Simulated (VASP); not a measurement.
# YTl (Pm-3m) in VASP: notebook

The runs below take YTl through single point, relaxation of cell and atoms, with PBEsol.

All numbers are computed with VASP 6.6.1; they aren't measurements. Logs are shortened: lines on timing, memory, paths and dates and some standing lists are left out, and cuts for length are marked.

## (1) The cell of the first run

The structure is cubic, space group Pm-3m (No. 221). The conventional cell has a = 3.719 Å, b = 3.719 Å, c = 3.719 Å, α = 90.00°, β = 90.00°, γ = 90.00°. Y (site symmetry m-3m) has 8 Tl at 3.22 Å and 6 Y at 3.72 Å within 4.2 Å. Within 4.2 Å of Tl (site symmetry m-3m) lie 8 Y at 3.22 Å and 6 Tl at 3.72 Å.

## (2) Single point, PBEsol

Input file INCAR:

```
SYSTEM = YTl
PREC = Accurate ; ENCUT = 520
EDIFF = 1E-6 ; ISMEAR = -1
SIGMA = 0.1 ; LREAL = .False.
LASPH = .True. ; NELM = 80
ALGO = Normal ; ISIF = 2
LWAVE = .False. ; LCHARG = .False.
GGA = PS ; NBANDS = 19
```

Input file KPOINTS:

```
Automatic mesh
0
Gamma
  12 12 12
  0 0 0
```

Input file POSCAR:

```
YTl
1.0
    3.7187619751      0.0000000000      0.0000000000
    0.0000000000      3.7187619751      0.0000000000
    0.0000000000      0.0000000000      3.7187619751
Y Tl
1 1
Direct
    0.5000000000      0.5000000000      0.5000000000
    0.0000000000      0.0000000000      0.0000000000
```

Potentials or basis: VASP PAW PBE potentials, release 64 (Y_sv, Tl_d).

Started as:

```console
cat potpaw_PBE.64/Y_sv/POTCAR potpaw_PBE.64/Tl_d/POTCAR > POTCAR
mpirun -np 1 vasp_std > vasp.out
```

OUTCAR:

```text
SYSTEM = YTl
   PREC = Accurate
   ENCUT = 520
   EDIFF = 1E-6
   ISMEAR = -1
   LREAL = .False.
   LASPH = .True.
   NELM = 80
   ISIF = 2
   GGA = PS

 ion  position               nearest neighbor table
   1  0.500  0.500  0.500-   2 3.22   2 3.22   2 3.22   2 3.22   2 3.22   2 3.22   2 3.22   2 3.22

   2  0.000  0.000  0.000-   1 3.22   1 3.22   1 3.22   1 3.22   1 3.22   1 3.22   1 3.22   1 3.22

  LATTYP: Found a simple cubic cell.
 ALAT       =     3.7187619751

  Lattice vectors:

 A1 = (   3.7187619751,   0.0000000000,   0.0000000000)
 A2 = (   0.0000000000,   3.7187619751,   0.0000000000)
 A3 = (   0.0000000000,   0.0000000000,   3.7187619751)

Analysis of symmetry for initial positions (statically):
=====================================================================
 Subroutine PRICEL returns:
 Original cell was already a primitive cell.

 Routine SETGRP: Setting up the symmetry group for a
 simple cubic supercell.

 Subroutine GETGRP returns: Found 48 space group operations
 (whereof 48 operations were pure point group operations)
 out of a pool of 48 trial point group operations.

The static configuration has the point symmetry O_h .

Analysis of symmetry for dynamics (positions and initial velocities):
=====================================================================
 Subroutine PRICEL returns:
 Original cell was already a primitive cell.

 Routine SETGRP: Setting up the symmetry group for a
 simple cubic supercell.

 Subroutine GETGRP returns: Found 48 space group operations
 (whereof 48 operations were pure point group operations)
 out of a pool of 48 trial point group operations.

The dynamic configuration has the point symmetry O_h .

 Subroutine INISYM returns: Found 48 space group operations
 (whereof 48 operations are pure point group operations),
 and found     1 'primitive' translations

----------------------------------------------------------------------------------------

                                     Primitive cell

  volume of cell :      51.4275

  direct lattice vectors                    reciprocal lattice vectors
     3.718761975  0.000000000  0.000000000     0.268906697  0.000000000  0.000000000
     0.000000000  3.718761975  0.000000000     0.000000000  0.268906697  0.000000000
     0.000000000  0.000000000  3.718761975     0.000000000  0.000000000  0.268906697

  length of vectors
     3.718761975  3.718761975  3.718761975     0.268906697  0.268906697  0.268906697

  position of ions in fractional coordinates (direct lattice)
     0.500000000  0.500000000  0.500000000
     0.000000000  0.000000000  0.000000000

  ion indices of the primitive-cell ions
   primitive index   ion index
                 1           1
                 2           2

----------------------------------------------------------------------------------------

 KPOINTS: Automatic mesh

Automatic generation of k-mesh.
 Grid dimensions read from file:
 generate k-points for:   12   12   12

 Generating k-lattice:

  Cartesian coordinates                     Fractional coordinates (reciprocal lattice)
     0.022408891  0.000000000  0.000000000     0.083333333  0.000000000  0.000000000
     0.000000000  0.022408891  0.000000000     0.000000000  0.083333333  0.000000000
     0.000000000  0.000000000  0.022408891     0.000000000  0.000000000  0.083333333

  Length of vectors
     0.022408891  0.022408891  0.022408891

  Shift w.r.t. Gamma in fractional coordinates (k-lattice)
     0.000000000  0.000000000  0.000000000

 Subroutine IBZKPT returns following result:
 ===========================================

 Found     84 irreducible k-points:

 Following reciprocal coordinates:
            Coordinates               Weight
  0.000000  0.000000  0.000000      1.000000
  0.083333  0.000000  0.000000      6.000000
  0.166667  0.000000  0.000000      6.000000
  0.250000  0.000000  0.000000      6.000000
  0.333333  0.000000  0.000000      6.000000
  0.416667  0.000000  0.000000      6.000000
[... 16 lines left out ...]
  0.333333  0.333333  0.000000     12.000000
  0.416667  0.333333  0.000000     24.000000
 [... further k-points ...]
   k-points           NKPTS =     84   k-points in BZ     NKDIM =     84   number of bands    NBANDS=     19
   number of dos      NEDOS =    301   number of ions     NIONS =      2
   total plane-waves  NPLWV =  21952
   dimension x,y,z NGX =    28 NGY =   28 NGZ =   28
   dimension x,y,z NGXF=    56 NGYF=   56 NGZF=   56
   ions per type =               1   1
   NGX,Y,Z   is equivalent  to a cutoff of  12.52, 12.52, 12.52 a.u.
   NGXF,Y,Z  is equivalent  to a cutoff of  25.03, 25.03, 25.03 a.u.
 SYSTEM =  YTl
   PREC   = accura    normal or accurate (medium, high low for compatibility)
   ISTART =      0    job   : 0-new  1-cont  2-samecut
   ICHARG =      2    charge: 1-file 2-atom 10-const
   ISPIN  =      1    spin polarized calculation?
   LNONCOLLINEAR =      F non collinear calculations
[... 87 lines left out ...]
      3     -16.6271      2.00000
      4     -16.6271      2.00000
      5      -5.5395      2.00000
      6      -5.4752      2.00000
[... 11 lines left out ...]
     18      11.3867      0.00000
     19      13.6105      0.00000

 k-point     4 :       0.2500    0.0000    0.0000
  band No.  band energies     occupation
      1     -36.6835      2.00000
      2     -16.7602      2.00000
      3     -16.6230      2.00000
      4     -16.6230      2.00000
      5      -5.5275      2.00000
      6      -5.3998      2.00000
[... 11 lines left out ...]
     18      12.3674      0.00000
     19      14.2480      0.00000

 k-point     5 :       0.3333    0.0000    0.0000
  band No.  band energies     occupation
      1     -36.6797      2.00000
      2     -16.8232      2.00000
      3     -16.6190      2.00000
      4     -16.6190      2.00000
      5      -5.5153      2.00000
      6      -5.3272      2.00000
[... 11 lines left out ...]
     18      13.4174      0.00000
     19      14.3439      0.00000

 k-point     6 :       0.4167    0.0000    0.0000
  band No.  band energies     occupation
      1     -36.6770      2.00000
      2     -16.8687      2.00000
      3     -16.6160      2.00000
      4     -16.6160      2.00000
      5      -5.5064      2.00000
      6      -5.3375      2.00000
[... 11 lines left out ...]
     18      13.9771      0.00000
     19      14.5339      0.00000

 k-point     7 :       0.5000    0.0000    0.0000
  band No.  band energies     occupation
      1     -36.6760      2.00000
      2     -16.8853      2.00000
      3     -16.6150      2.00000
      4     -16.6150      2.00000
      5      -5.5031      2.00000
      6      -5.3413      2.00000
[... 11 lines left out ...]
     18      13.8529      0.00000
     19      15.5181      0.00000

 k-point     8 :       0.0833    0.0833    0.0000
  band No.  band energies     occupation
      1     -36.6890      2.00000
      2     -16.6496      2.00000
      3     -16.6453      2.00000
      4     -16.6289      2.00000
      5      -5.5368      2.00000
      6      -5.5190      2.00000
[... 256 lines left out ...]
 k-point    20 :       0.3333    0.2500    0.0000
  band No.  band energies     occupation
      1     -36.6726      2.00000
      2     -16.8035      2.00000
      3     -16.7347      2.00000
      4     -16.6068      2.00000
      5      -5.4441      2.00000
      6      -5.4213      2.00000
[... 11 lines left out ...]
     18      13.6005      0.00000
     19      13.7946      0.00000

 k-point    21 :       0.4167    0.2500    0.0000
  band No.  band energies     occupation
      1     -36.6699      2.00000
      2     -16.8457      2.00000
      3     -16.7293      2.00000
      4     -16.6028      2.00000
      5      -5.4454      2.00000
      6      -5.4362      2.00000
[... 11 lines left out ...]
     18      13.0775      0.00000
     19      13.7870      0.00000

 k-point    22 :       0.5000    0.2500    0.0000
  band No.  band energies     occupation
      1     -36.6689      2.00000
      2     -16.8610      2.00000
      3     -16.7272      2.00000
      4     -16.6013      2.00000
      5      -5.4537      2.00000
      6      -5.4339      2.00000
[... 11 lines left out ...]
     18      12.6356      0.00000
     19      13.8495      0.00000

 k-point    23 :       0.3333    0.3333    0.0000
  band No.  band energies     occupation
      1     -36.6690      2.00000
      2     -16.7987      2.00000
      3     -16.7864      2.00000
      4     -16.6006      2.00000
      5      -5.4651      2.00000
      6      -5.4277      2.00000
[... 11 lines left out ...]
     18      13.0408      0.00000
     19      13.3821      0.00000

 k-point    24 :       0.4167    0.3333    0.0000
  band No.  band energies     occupation
      1     -36.6664      2.00000
      2     -16.8341      2.00000
      3     -16.7847      2.00000
      4     -16.5961      2.00000
      5      -5.4956      2.00000
      6      -5.4203      2.00000
[... 11 lines left out ...]
     18      12.4676      0.00000
     19      13.1204      0.00000

 [... further k-points ...]

------------------------ aborting loop because EDIFF is reached ----------------------------------------

  FORCE on cell =-STRESS in cart. coord.  units (eV):
  Direction    XX          YY          ZZ          XY          YZ          ZX
  --------------------------------------------------------------------------------------
  -------------------------------------------------------------------------------------
  Total        0.2801047      0.2801047      0.2801047      0.0000000      0.0000000     -0.0000000
  in kB        8.7264142      8.7264142      8.7264142      0.0000000      0.0000000     -0.0000000
  external PRESSURE =       8.7264142 kB  Pullay stress =       0.0000000 kB

 VOLUME and BASIS-vectors are now :
 -----------------------------------------------------------------------------
  energy-cutoff  :      520.00
  volume of cell :       51.43
      direct lattice vectors                 reciprocal lattice vectors
     3.718761975  0.000000000  0.000000000     0.268906697  0.000000000  0.000000000
     0.000000000  3.718761975  0.000000000     0.000000000  0.268906697  0.000000000
     0.000000000  0.000000000  3.718761975     0.000000000  0.000000000  0.268906697

 POSITION                                       TOTAL-FORCE (eV/Angst)
 -----------------------------------------------------------------------------------
      1.85938      1.85938      1.85938         0.000000      0.000000      0.000000
      0.00000      0.00000      0.00000         0.000000      0.000000      0.000000
 -----------------------------------------------------------------------------------
    total drift:                               -0.000000      0.000000      0.000000

  FREE ENERGIE OF THE ION-ELECTRON SYSTEM (eV)
  ---------------------------------------------------
  free  energy   TOTEN  =       -10.3941509043 eV

  energy  without entropy=      -10.3501533658  energy(sigma->0) =      -10.37215214
```

Run time: 28 s. Hardware: 1 thread of Intel Xeon 8481C, shared host; peak memory 0.24 GiB.

Results:

```yaml
Free_energy: -10.3942 eV
Pressure: 0.9 GPa
Band_gap_on_the_k_mesh: zero (bands 12 and 13 overlap by 2.73 eV)
```

Caveat: the PAW data sets were made with another functional, which shifts forces and pressure a little; spin-orbit coupling is left out, which moves the levels of the heavy elements.

## (3) Single point, PBEsol

This run uses another cell than the first one, of 26.11 Å³/atom.

Input file INCAR:

```
SYSTEM = YTl
PREC = Accurate
ENCUT = 520
EDIFF = 1E-7
ISMEAR = -1
SIGMA = 0.1
LREAL = .FALSE.
LASPH = .TRUE.
NELM = 100
ALGO = Normal
ISIF = 2
LWAVE = .FALSE.
LCHARG = .TRUE.
GGA = PS
LELF = .TRUE.
LVHAR = .TRUE.
NBANDS = 19
```

Input file KPOINTS:

```
regular mesh
0
G
  12 12 12
  0 0 0
```

Input file POSCAR:

```
YTl
1.0
    3.7378961648      0.0000000000      0.0000000000
    0.0000000000      3.7378961648      0.0000000000
    0.0000000000      0.0000000000      3.7378961648
Y Tl
1 1
Direct
    0.5000000000      0.5000000000      0.5000000000
    0.0000000000      0.0000000000      0.0000000000
```

Potentials or basis: VASP PAW PBE potentials, release 64 (Y_sv, Tl_d).

Started as:

```console
cat potpaw_PBE.64/Y_sv/POTCAR potpaw_PBE.64/Tl_d/POTCAR > POTCAR
mpirun -np 1 vasp_std > vasp.out
```

It took 34 s on 1 thread of Intel Xeon 8481C, shared host; peak memory 0.24 GiB.

The run converged. Its results:

```yaml
Free_energy: -10.3965 eV
Pressure: -0.1 GPa
Band_gap_on_the_k_mesh: zero (bands 12 and 13 overlap by 2.70 eV)
```

Levels at points of the mesh, in eV from the Fermi level:
| k point | band 10 | band 11 | band 12 | band 13 | band 14 | band 15 |
| --- | --- | --- | --- | --- | --- | --- |
| (0.00, 0.00, 0.00) | -9.11 | -0.14 | -0.14 | 3.12 | 3.12 | 3.12 |
| (0.50, 0.00, 0.00) | -6.91 | -4.20 | -0.02 | 0.60 | 0.60 | 3.44 |
| (0.50, 0.50, 0.00) | -6.41 | -1.47 | -1.47 | -0.11 | 2.40 | 2.40 |
| (0.50, 0.50, 0.50) | -4.33 | -2.56 | -2.56 | -2.56 | 4.32 | 4.32 |

Caveat: the PAW data sets were made with another functional, which shifts forces and pressure a little; spin-orbit coupling is left out, which moves the levels of the heavy elements.

## (4) Relaxation of cell and atoms, PBEsol, target pressure 1 GPa, at which the enthalpy is minimised

This run uses another cell than the first one, of 26.11 Å³/atom.

Input file INCAR:

```
SYSTEM = YTl
ALGO     = Normal         ! electronic algorithm
EDIFF    = 1E-7           ! SCF threshold, eV
EDIFFG   = -0.002         ! ionic threshold
ENCUT    = 600            ! plane-wave cutoff, eV
GGA      = PS             ! functional
IBRION   = 2              ! ionic algorithm
ISIF     = 3              ! what is computed and relaxed
ISMEAR   = -1             ! smearing method
LASPH    = .True.         ! aspherical terms in the spheres
LCHARG   = .False.        ! write CHGCAR
LREAL    = .False.        ! projectors in reciprocal space
LWAVE    = .False.        ! write WAVECAR
NELM     = 80             ! most SCF steps
NSW      = 100            ! ionic steps
PREC     = Accurate       ! precision mode
PSTRESS  = 10.0         
SIGMA    = 0.1            ! smearing width, eV
```

Input file KPOINTS:

```
k-points
0
Gamma
  12 12 12
  0 0 0
```

POSCAR is that of step 3.

Started as:

```console
cat potpaw_PBE.64/Y_sv/POTCAR potpaw_PBE.64/Tl_d/POTCAR > POTCAR
mpirun -np 1 vasp_std > vasp.out
```

It took 93 s on 1 thread of Intel Xeon 8481C, shared host; peak memory 0.27 GiB.

It converged, with:

* Free energy: -10.3943 eV
* Relaxed volume: 25.69 Å³/atom
* Relaxed cell: a = 3.718 Å, b = 3.718 Å, c = 3.718 Å, α = 90.00°, β = 90.00°, γ = 90.00°
* Space group after relaxing (to 0.1 Å): Pm-3m (No. 221)
* Energy change on relaxing (the run minimises the enthalpy): +1.2 meV/atom
* Ionic steps: 3
* Pressure after relaxing: 1.0 GPa
* Band gap on the k mesh: zero (bands 12 and 13 overlap by 2.74 eV)

Step by step:
```csv
step,energy change (eV),largest force (eV/Å),pressure (GPa),volume (Å³)
1,0.0000,0.0000,-0.04,52.23
2,0.0060,0.0000,1.57,50.95
3,0.0025,0.0000,1.00,51.39
```

Final structure:
```
Y Tl
1.0
     3.71781    0.00000    0.00000
     0.00000    3.71781    0.00000
     0.00000    0.00000    3.71781
Y Tl
1 1
Direct
  0.50000 0.50000 0.50000
  0.00000 0.00000 0.00000
```

Levels at points of the mesh, in eV from the Fermi level:
```
           k point  band 8  band 9  band 10  band 11  band 12  band 13  band 14  band 15  band 16
(0.00, 0.00, 0.00)  -11.48  -11.48    -9.19    -0.15    -0.15     3.17     3.17     3.17     3.62
(0.50, 0.00, 0.00)  -11.46  -11.45    -6.94    -4.24    -0.04     0.60     0.60     3.49     4.64
(0.50, 0.50, 0.00)  -11.60  -11.24    -6.44    -1.47    -1.47    -0.09     2.45     2.45     4.37
(0.50, 0.50, 0.50)  -11.23  -11.23    -4.31    -2.62    -2.62    -2.62     4.41     4.41     4.41
```

Caveat: the cell is relaxed towards a set pressure, so the run minimises the enthalpy, not the energy; the PAW data sets were made with another functional, which shifts forces and pressure a little; spin-orbit coupling is left out, which moves the levels of the heavy elements.

## (5) Relaxation of cell and atoms, PBEsol, target pressure 2 GPa, at which the enthalpy is minimised

This run uses another cell than the first one, of 26.11 Å³/atom.

Input file INCAR:

```
SYSTEM = YTl
PREC = Accurate
ENCUT = 600
EDIFF = 1E-6
ISMEAR = -1
SIGMA = 0.1
LREAL = .False.
LASPH = .True.
NELM = 80
ALGO = Normal
ISIF = 3
LWAVE = .False.
LCHARG = .False.
GGA = PS
IBRION = 2
NSW = 100
EDIFFG = -0.002
PSTRESS = 20.0
```

Input file KPOINTS:

```
Automatic mesh
0
Gamma
  12 12 12
  0 0 0
```

POSCAR is that of step 4.

Started as:

```console
cat potpaw_PBE.64/Y_sv/POTCAR potpaw_PBE.64/Tl_d/POTCAR > POTCAR
mpirun -np 1 vasp_std > vasp.out
```

Run time: 1.9 min. Hardware: 1 thread of Intel Xeon 8481C, shared host; peak memory 0.27 GiB.

It converged, with:

```yaml
Free_energy: -10.3874 eV
Relaxed_volume: 25.33 Å³/atom
Relaxed_cell: a = 3.700 Å, b = 3.700 Å, c = 3.700 Å, α = 90.00°, β = 90.00°, γ = 90.00°
Space_group_after_relaxing_to_0.1_Å: Pm-3m (No. 221)
Energy_change_on_relaxing_the_run_minimises_the_enthalpy: +4.6 meV/atom
Ionic_steps: 5
Pressure_after_relaxing: 2.0 GPa
Band_gap_on_the_k_mesh: zero (bands 12 and 13 overlap by 2.77 eV)
```

The path:
```tsv
step	energy change (eV)	largest force (eV/Å)	pressure (GPa)	volume (Å³)
1	0.0000	0.0000	-0.08	52.23
2	0.0251	0.0000	3.39	49.71
3	0.0092	0.0000	1.98	50.66
4	0.0096	0.0000	2.02	50.63
5	0.0093	0.0000	2.00	50.65
```

Final structure:
```
Y Tl
1.0
     3.70003    0.00000    0.00000
     0.00000    3.70003    0.00000
     0.00000    0.00000    3.70003
Y Tl
1 1
Direct
  0.50000 0.50000 0.50000
  0.00000 0.00000 0.00000
```

Levels at points of the mesh, in eV from the Fermi level:
```csv
k point,band 9,band 10,band 11,band 12,band 13,band 14,band 15,band 16
"(0.00, 0.00, 0.00)",-11.50,-9.26,-0.16,-0.16,3.21,3.21,3.21,3.69
"(0.50, 0.00, 0.00)",-11.47,-6.96,-4.29,-0.05,0.60,0.60,3.54,4.72
"(0.50, 0.50, 0.00)",-11.25,-6.48,-1.48,-1.48,-0.07,2.49,2.49,4.48
"(0.50, 0.50, 0.50)",-11.25,-4.29,-2.66,-2.66,-2.66,4.50,4.50,4.50
```

Caveat: the cell is relaxed towards a set pressure, so the run minimises the enthalpy, not the energy; the PAW data sets were made with another functional, which shifts forces and pressure a little; spin-orbit coupling is left out, which moves the levels of the heavy elements.

## (6) Overview

```tsv
task	cell	cutoff (eV)	gap on the mesh (eV)	pressure (GPa)
single point	a = 3.719 Å, 2 atoms	520	none	0.9
single point	a = 3.738 Å, 2 atoms	520	none	-0.1
relaxation of cell and atoms	relaxed to 1 GPa from a = 3.738 Å, 2 atoms	600	none	1.0
relaxation of cell and atoms	relaxed to 2 GPa from a = 3.738 Å, 2 atoms	600	none	2.0
```

Alike in all rows: level PBEsol; potentials or basis VASP PAW PBE potentials, release 64 (Y_sv, Tl_d); no spin polarisation; k mesh 12 × 12 × 12; smearing fermi-dirac 0.1 eV.

Caveats: the PAW data sets were made with another functional, which shifts forces and pressure a little; spin-orbit coupling is left out, which moves the levels of the heavy elements; the cell is relaxed towards a set pressure, so the run minimises the enthalpy, not the energy (at least some runs).

Total energies depend on the potentials used, so only differences within one code and one set of settings carry meaning.
